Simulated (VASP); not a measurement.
# KAlP4H4O14 (P-1) in VASP: electric field gradients with r2SCAN

Aim: the electric field gradients of KAlP4H4O14 with r2SCAN.

Program: VASP 6.6.1. These are calculated values, not measurements. Logs are shortened: lines on timing, memory, paths and dates and some standing lists are left out, and cuts for length are marked.

## (1) The structure

The typed cell holds 24 atoms: a = 4.956 Å, b = 7.558 Å, c = 7.870 Å, α = 81.68°, β = 83.66°, γ = 73.92°.

The cell comes from a database or a generator and needn't be the stable form of this composition.

## (2) Electric field gradients, r2SCAN

The input, POSCAR:

```
KAlP4H4O14
1.0
    4.9559000000      0.0000000000      0.0000000000
    2.0937600000      7.2625260000      0.0000000000
    0.8692870000      0.9342590000      7.7657650000
K Al H P O
1 1 4 4 14
Direct
    0.0000000000      0.0000000000      0.0000000000
    0.0000000000      0.5000000000      0.0000000000
    0.1275910000      0.7822740000      0.4107260000
    0.8724090000      0.2177260000      0.5892740000
    0.3137910000      0.9980050000      0.6215090000
    0.6862090000      0.0019950000      0.3784910000
    0.4194500000      0.6046630000      0.2251530000
    0.5805500000      0.3953370000      0.7748470000
    0.3131030000      0.2363370000      0.3160300000
    0.6868970000      0.7636630000      0.6839700000
    0.1657530000      0.1646820000      0.4781320000
    0.8342470000      0.8353180000      0.5218680000
    0.1617220000      0.2800400000      0.1511930000
    0.8382780000      0.7199600000      0.8488070000
    0.2397850000      0.6280910000      0.0738660000
    0.7602150000      0.3719090000      0.9261340000
    0.3789670000      0.4260460000      0.3538570000
    0.6210330000      0.5739540000      0.6461430000
    0.2724950000      0.4116170000      0.8219960000
    0.7275050000      0.5883830000      0.1780040000
    0.3075290000      0.7727030000      0.3320010000
    0.6924710000      0.2272970000      0.6679990000
    0.3901980000      0.9025170000      0.7217040000
    0.6098020000      0.0974830000      0.2782960000
```

The input, INCAR.step1:

```
SYSTEM = KAlP4H4O14
PREC = Accurate
ENCUT = 520
ISMEAR = -1
SIGMA = 0.02
LREAL = Auto
LASPH = .True.
NELM = 100
NBANDS = 78
GGA = PE
ALGO = Normal
EDIFF = 1E-4
LWAVE = .True.
LCHARG = .False.
```

The input, INCAR.step2:

```
SYSTEM = KAlP4H4O14
PREC = Accurate
ENCUT = 520
EDIFF = 1E-8
ISMEAR = -1
SIGMA = 0.02
LREAL = Auto
LASPH = .True.
NELM = 100
ALGO = Normal
ISIF = 2
LWAVE = .False.
LCHARG = .False.
METAGGA = R2SCAN
LMIXTAU = .True.
LEFG = .True.
NBANDS = 78
ISTART = 1
```

The input, KPOINTS:

```
regular mesh
0
Gamma
  5 3 3
  0 0 0
```

Potentials or basis: VASP PAW PBE potentials, release 64 (K_sv, Al, H, P, O).

Launch:

```
$ cat potpaw_PBE.64/K_sv/POTCAR potpaw_PBE.64/Al/POTCAR potpaw_PBE.64/H/POTCAR potpaw_PBE.64/P/POTCAR potpaw_PBE.64/O/POTCAR > POTCAR
$ cp INCAR.step1 INCAR
$ mpirun -np 1 vasp_std > vasp.out
$ cp INCAR.step2 INCAR
$ mpirun -np 1 vasp_std > vasp.out
```

OUTCAR:

```text
SYSTEM = KAlP4H4O14
   PREC = Accurate
   ENCUT = 520
   EDIFF = 1E-8
   ISMEAR = -1
   LREAL = Auto
   LASPH = .True.
   NELM = 100
   ISIF = 2
   METAGGA = R2SCAN
   ISTART = 1

 ion  position               nearest neighbor table
   1  0.000  0.000  0.000-  15 2.74  16 2.74  23 2.80  24 2.80
   2  0.000  0.500  0.000-  19 1.89  20 1.89  15 1.91  16 1.91  13 1.93  14 1.93
   3  0.128  0.782  0.411-  21 1.02
   4  0.872  0.218  0.589-  22 1.02
   5  0.314  0.998  0.622-  23 1.02
   6  0.686  0.002  0.378-  24 1.02
   7  0.419  0.605  0.225-  20 1.51  15 1.53  21 1.56  17 1.61   9 2.95
   8  0.581  0.395  0.775-  19 1.51  16 1.53  22 1.56  18 1.61  10 2.95
   9  0.313  0.236  0.316-  11 1.51  13 1.52  24 1.58  17 1.63   7 2.95
  10  0.687  0.764  0.684-  12 1.51  14 1.52  23 1.58  18 1.63   8 2.95
  11  0.166  0.165  0.478-   9 1.51
  12  0.834  0.835  0.522-  10 1.51
  13  0.162  0.280  0.151-   9 1.52   2 1.93
  14  0.838  0.720  0.849-  10 1.52   2 1.93
  15  0.240  0.628  0.074-   7 1.53   2 1.91   1 2.74
  16  0.760  0.372  0.926-   8 1.53   2 1.91   1 2.74
  17  0.379  0.426  0.354-   7 1.61   9 1.63
  18  0.621  0.574  0.646-   8 1.61  10 1.63
  19  0.272  0.412  0.822-   8 1.51   2 1.89
  20  0.728  0.588  0.178-   7 1.51   2 1.89
  21  0.308  0.773  0.332-   3 1.02   7 1.56
  22  0.692  0.227  0.668-   4 1.02   8 1.56
  23  0.390  0.903  0.722-   5 1.02  10 1.58   1 2.80
  24  0.610  0.097  0.278-   6 1.02   9 1.58   1 2.80

  LATTYP: Found a triclinic cell.
 ALAT       =    10.1213630513
 B/A-ratio  =     0.4896474887
 C/A-ratio  =     1.7093061614
 COS(alpha) =     0.0058326032
 COS(beta)  =     0.6452424873
 COS(gamma) =     0.6965129068

  Lattice vectors:

 A1 = (  -7.0496600000,  -7.2625260000,   0.0000000000)
 A2 = (  -4.9559000000,   0.0000000000,   0.0000000000)
 A3 = (  -0.1009070000, -15.4593110000,  -7.7657650000)

Analysis of symmetry for initial positions (statically):
=====================================================================
 Subroutine PRICEL returns:
 Original cell was already a primitive cell.

 Routine SETGRP: Setting up the symmetry group for a
 triclinic supercell.

 Subroutine GETGRP returns: Found  2 space group operations
 (whereof  2 operations were pure point group operations)
 out of a pool of  2 trial point group operations.

The static configuration has the point symmetry S_2 .

Analysis of symmetry for dynamics (positions and initial velocities):
=====================================================================
 Subroutine PRICEL returns:
 Original cell was already a primitive cell.

 Routine SETGRP: Setting up the symmetry group for a
 triclinic supercell.

 Subroutine GETGRP returns: Found  2 space group operations
 (whereof  2 operations were pure point group operations)
 out of a pool of  2 trial point group operations.

The dynamic configuration has the point symmetry S_2 .

 Subroutine INISYM returns: Found  2 space group operations
 (whereof  2 operations are pure point group operations),
 and found     1 'primitive' translations

----------------------------------------------------------------------------------------

                                     Primitive cell

  volume of cell :     279.5082

  direct lattice vectors                    reciprocal lattice vectors
     4.955900000  0.000000000  0.000000000     0.201779697 -0.058172357 -0.015588473
     2.093760000  7.262526000  0.000000000     0.000000000  0.137693139 -0.016565149
     0.869287000  0.934259000  7.765765000     0.000000000  0.000000000  0.128770314

  length of vectors
     4.955900000  7.558314285  7.869917776     0.210575568  0.138685993  0.128770314

  position of ions in fractional coordinates (direct lattice)
     0.000000000  0.000000000  0.000000000
     1.000000000  0.500000000  0.000000000
     0.127591000  0.782274000  0.410726000
[... 122 lines left out ...]
   IBRION =     -1    ionic relax: 0-MD 1-quasi-New 2-CG
   NFREE  =      0    steps in history (QN), initial steepest desc. (CG)
   ISIF   =      2    stress and relaxation
   ISYM   =      2    0-nonsym 1-usesym 2-fastsym
   POTIM  = 0.5000    time-step for ionic-motion
   TEBEG  =    0.0;   TEEND  =   0.0 temperature during run
   PSTRESS=    0.0 pullay stress
   NELECT =     120.0000    total number of electrons
   NUPDOWN=      -1.0000    fix difference up-down
   EMIN   =  10.00;   EMAX   =-10.00  energy-range for DOS
   EFERMI =   0.00;   METHOD = LEGACY
   ISMEAR =    -1;   SIGMA  =   0.02  broadening in eV -4-tet -1-fermi 0-gaus
   EFERMI_NEDOS =   21; number of points for ismear=-14 and -15
   IALGO  =     38    algorithm
   IMIX   =      4    mixing-type and parameters
     AMIX     =   0.40;   BMIX     =  1.00
     AMIX_MAG =   1.60;   BMIX_MAG =  1.00
  volume/ion in A,a.u.               =      11.65        78.59
  Fermi-wavevector in a.u.,A,eV,Ry     =   1.235010  2.333830 20.752277  1.525249
  Thomas-Fermi vector in A             =   2.369677
   LORBIT       =      0    0 simple, 1 ext, 2 COOP (PROOUT), +10 PAW based schemes
   METAGGA = R2SCAN    functional components
   LHFCALC =     F    Hartree Fock is set to
   AEXX    =    0.0000 exact exchange contribution
   IVDW    =     0    specifies the selected vdW correction
   LEPSILON=     F    determine dielectric tensor
   LRPA    =     F    only Hartree local field effects (RPA)
 non-spin polarized calculation
  energy-cutoff  :      520.00
  volume of cell :      279.51
 maximum number of plane-waves:      7543
 NGX is ok and might be reduce to    40
   NGX = 19   NGY = 29   NGZ = 29

 number of electron     119.9999988 magnetization

 Free energy of the ion-electron system (eV)
  ---------------------------------------------------
  ext. energy  EPLUGINS =         0.00000000
  ---------------------------------------------------
  free energy    TOTEN  =      -199.21327923 eV

  energy without entropy =     -199.21327923  energy(sigma->0) =     -199.21327923

 E-fermi :   0.3576     XC(G=0):  -9.5255

 val. band max:       -0.1546925110   @ k =   0.2000   0.3333  -0.0000
 cond. band min:       6.1452409082   @ k =   0.0000   0.0000   0.0000
 fundamental gap:      6.2999334191
 Fermi energy:         0.3576493070

 k-point     1 :       0.0000    0.0000    0.0000
  band No.  band energies     occupation
      1     -28.1167      2.00000
      2     -22.2889      2.00000
      3     -22.0677      2.00000
      4     -21.1165      2.00000
      5     -21.0952      2.00000
      6     -20.0799      2.00000
[... 1714 lines left out ...]
     71      10.3610      0.00000
     72      10.4578      0.00000
 [bands above 72 left out]

------------------------ aborting loop because EDIFF is reached ----------------------------------------

  FORCE on cell =-STRESS in cart. coord.  units (eV):
  Direction    XX          YY          ZZ          XY          YZ          ZX
  --------------------------------------------------------------------------------------
  -------------------------------------------------------------------------------------
  Total       -9.7374274     -8.8044472    -10.1146956      0.3224870      0.5502211     -0.3143832
  in kB      -55.8162091    -50.4682441    -57.9787595      1.8485377      3.1539395     -1.8020858
  external PRESSURE =     -54.7544042 kB  Pullay stress =       0.0000000 kB

 VOLUME and BASIS-vectors are now :
 -----------------------------------------------------------------------------
  energy-cutoff  :      520.00
  volume of cell :      279.51
      direct lattice vectors                 reciprocal lattice vectors
     4.955900000  0.000000000  0.000000000     0.201779697 -0.058172357 -0.015588473
     2.093760000  7.262526000  0.000000000     0.000000000  0.137693139 -0.016565149
     0.869287000  0.934259000  7.765765000     0.000000000  0.000000000  0.128770314

 POSITION                                       TOTAL-FORCE (eV/Angst)
 -----------------------------------------------------------------------------------
      0.00000      0.00000      0.00000         0.000000     -0.000000      0.000000
      1.04688      3.63126      0.00000         0.000000     -0.000000      0.000000
      2.62726      6.06501      3.18960         0.216670     -0.095510     -0.169782
      5.29169      2.13178      4.57616        -0.216670      0.095510      0.169782
      4.18497      7.82869      4.82649         0.162883     -0.215302      0.209584
      3.73398      0.36810      2.93927        -0.162883      0.215302     -0.209584
[... 16 lines left out ...]
      4.45080      7.22881      5.60458         0.283593     -0.145601     -0.461361
      3.46814      0.96797      2.16118        -0.283593      0.145601      0.461361
 -----------------------------------------------------------------------------------
    total drift:                                0.000000      0.000000      0.000000

  FREE ENERGIE OF THE ION-ELECTRON SYSTEM (eV)
  ---------------------------------------------------
  free  energy   TOTEN  =      -199.2132792279 eV

  energy  without entropy=     -199.2132792279  energy(sigma->0) =     -199.21327923

 Electric field gradients (V/A^2)
---------------------------------------------------------------------
 ion       V_xx      V_yy      V_zz      V_xy      V_xz      V_yz
---------------------------------------------------------------------
   1      19.296   -26.201     6.905     4.014     6.010   -10.928
   2      -4.014     5.750    -1.737     2.298     1.207    -4.072
   3       9.806   -10.047     0.242    -3.349   -16.691     3.256
   4       9.806   -10.047     0.242    -3.349   -16.691     3.256
   5      -9.187    -0.246     9.432    -7.149     6.041   -15.714
   6      -9.187    -0.246     9.432    -7.149     6.041   -15.714
[... 16 lines left out ...]
  23     -13.180    21.252    -8.072  -104.674     7.647   -43.837
  24     -13.180    21.252    -8.072  -104.674     7.647   -43.837
---------------------------------------------------------------------

 Electric field gradients after diagonalization (V/A^2)
 (convention: |V_zz| > |V_xx| > |V_yy|)
----------------------------------------------------------------------
 ion       V_xx      V_yy      V_zz     asymmetry (V_yy - V_xx)/ V_zz
----------------------------------------------------------------------
   1      21.735     8.383   -30.118       0.443
   2      -5.924    -1.844     7.768       0.525
   3     -12.522   -10.513    23.035       0.087
   4     -12.522   -10.513    23.035       0.087
   5     -13.873    -9.704    23.576       0.177
   6     -13.873    -9.704    23.576       0.177
[... 16 lines left out ...]
  23    -107.526   -14.139   121.665       0.768
  24    -107.526   -14.139   121.665       0.768
----------------------------------------------------------------------

           NMR quadrupolar parameters

 Cq : quadrupolar parameter    Cq=e*Q*V_zz/h
 eta: asymmetry parameters     (V_yy - V_xx)/ V_zz
 Q  : nuclear electric quadrupole moment in mb (millibarn)
----------------------------------------------------------------------
 ion       Cq(MHz)       eta       Q (mb)
----------------------------------------------------------------------
   1      -0.073       0.443       1.000
   2       0.019       0.525       1.000
   3       0.056       0.087       1.000
   4       0.056       0.087       1.000
   5       0.057       0.177       1.000
   6       0.057       0.177       1.000
[... 16 lines left out ...]
  23       0.294       0.768       1.000
  24       0.294       0.768       1.000
----------------------------------------------------------------------
```

Run time: 28 min. Hardware: 1 thread of Intel Xeon Platinum 8488C (Sapphire Rapids), shared host; peak memory 0.58 GiB.

Results:

```yaml
Free_energy: -199.2133 eV
Pressure: -5.5 GPa
Largest_force: 0.627 eV/Å
Band_gap_on_the_k_mesh: 6.30 eV, indirect (least direct gap 6.37 eV)
```

Forces on the atoms (eV/Å):
```
K    0.000  0.000  0.000
Al   0.000  0.000  0.000
H    0.217 -0.096 -0.170
H   -0.217  0.096  0.170
H    0.163 -0.215  0.210
H   -0.163  0.215 -0.210
P   -0.152 -0.098 -0.138
P    0.152  0.098  0.138
P   -0.041 -0.012 -0.061
P    0.041  0.012  0.061
O    0.262  0.138 -0.411
O   -0.262 -0.138  0.411
O    0.348  0.133  0.504
O   -0.348 -0.133 -0.504
O    0.256 -0.132  0.464
O   -0.256  0.132 -0.464
O   -0.125 -0.071 -0.424
O    0.125  0.071  0.424
O    0.552  0.003 -0.006
O   -0.552 -0.003  0.006
O   -0.358 -0.441 -0.006
O    0.358  0.441  0.006
O    0.284 -0.146 -0.461
O   -0.284  0.146  0.461
```

Stress tensor (GPa, compression positive):
```
-5.58  0.18 -0.18
 0.18 -5.05  0.32
-0.18  0.32 -5.80
```

Levels at points of the mesh, in eV from the valence-band top:
```tsv
k point	band 56	band 57	band 58	band 59	band 60	band 61	band 62	band 63	band 64	band 65
(0.00, 0.00, 0.00)	-0.70	-0.33	-0.28	-0.14	-0.07	6.30	8.61	8.95	9.24	9.40
```

Electric field gradients, principal values (V/Å²):
```csv
atom,Vxx,Vyy,Vzz
1 K,8.383,21.735,-30.118
2 Al,-1.844,-5.924,7.768
3 H,-10.513,-12.522,23.035
4 H,-10.513,-12.522,23.035
5 H,-9.704,-13.873,23.576
6 H,-9.704,-13.873,23.576
7 P,-7.756,-44.893,52.649
8 P,-7.756,-44.893,52.649
9 P,-0.279,-58.480,58.759
10 P,-0.279,-58.480,58.759
11 O,-31.670,-61.269,92.938
12 O,-31.670,-61.269,92.938
13 O,-36.227,-64.136,100.363
14 O,-36.227,-64.136,100.363
15 O,-34.891,-64.843,99.735
16 O,-34.891,-64.843,99.735
17 O,-39.498,-95.552,135.050
18 O,-39.498,-95.552,135.050
19 O,-46.573,-53.504,100.077
20 O,-46.573,-53.504,100.077
21 O,-18.551,-101.871,120.422
22 O,-18.551,-101.871,120.422
23 O,-14.139,-107.526,121.665
24 O,-14.139,-107.526,121.665
```

Caveat: the PAW data sets were made with another functional, which shifts forces and pressure a little; an odd mesh through Γ misses points on the zone boundary, where band edges often lie.
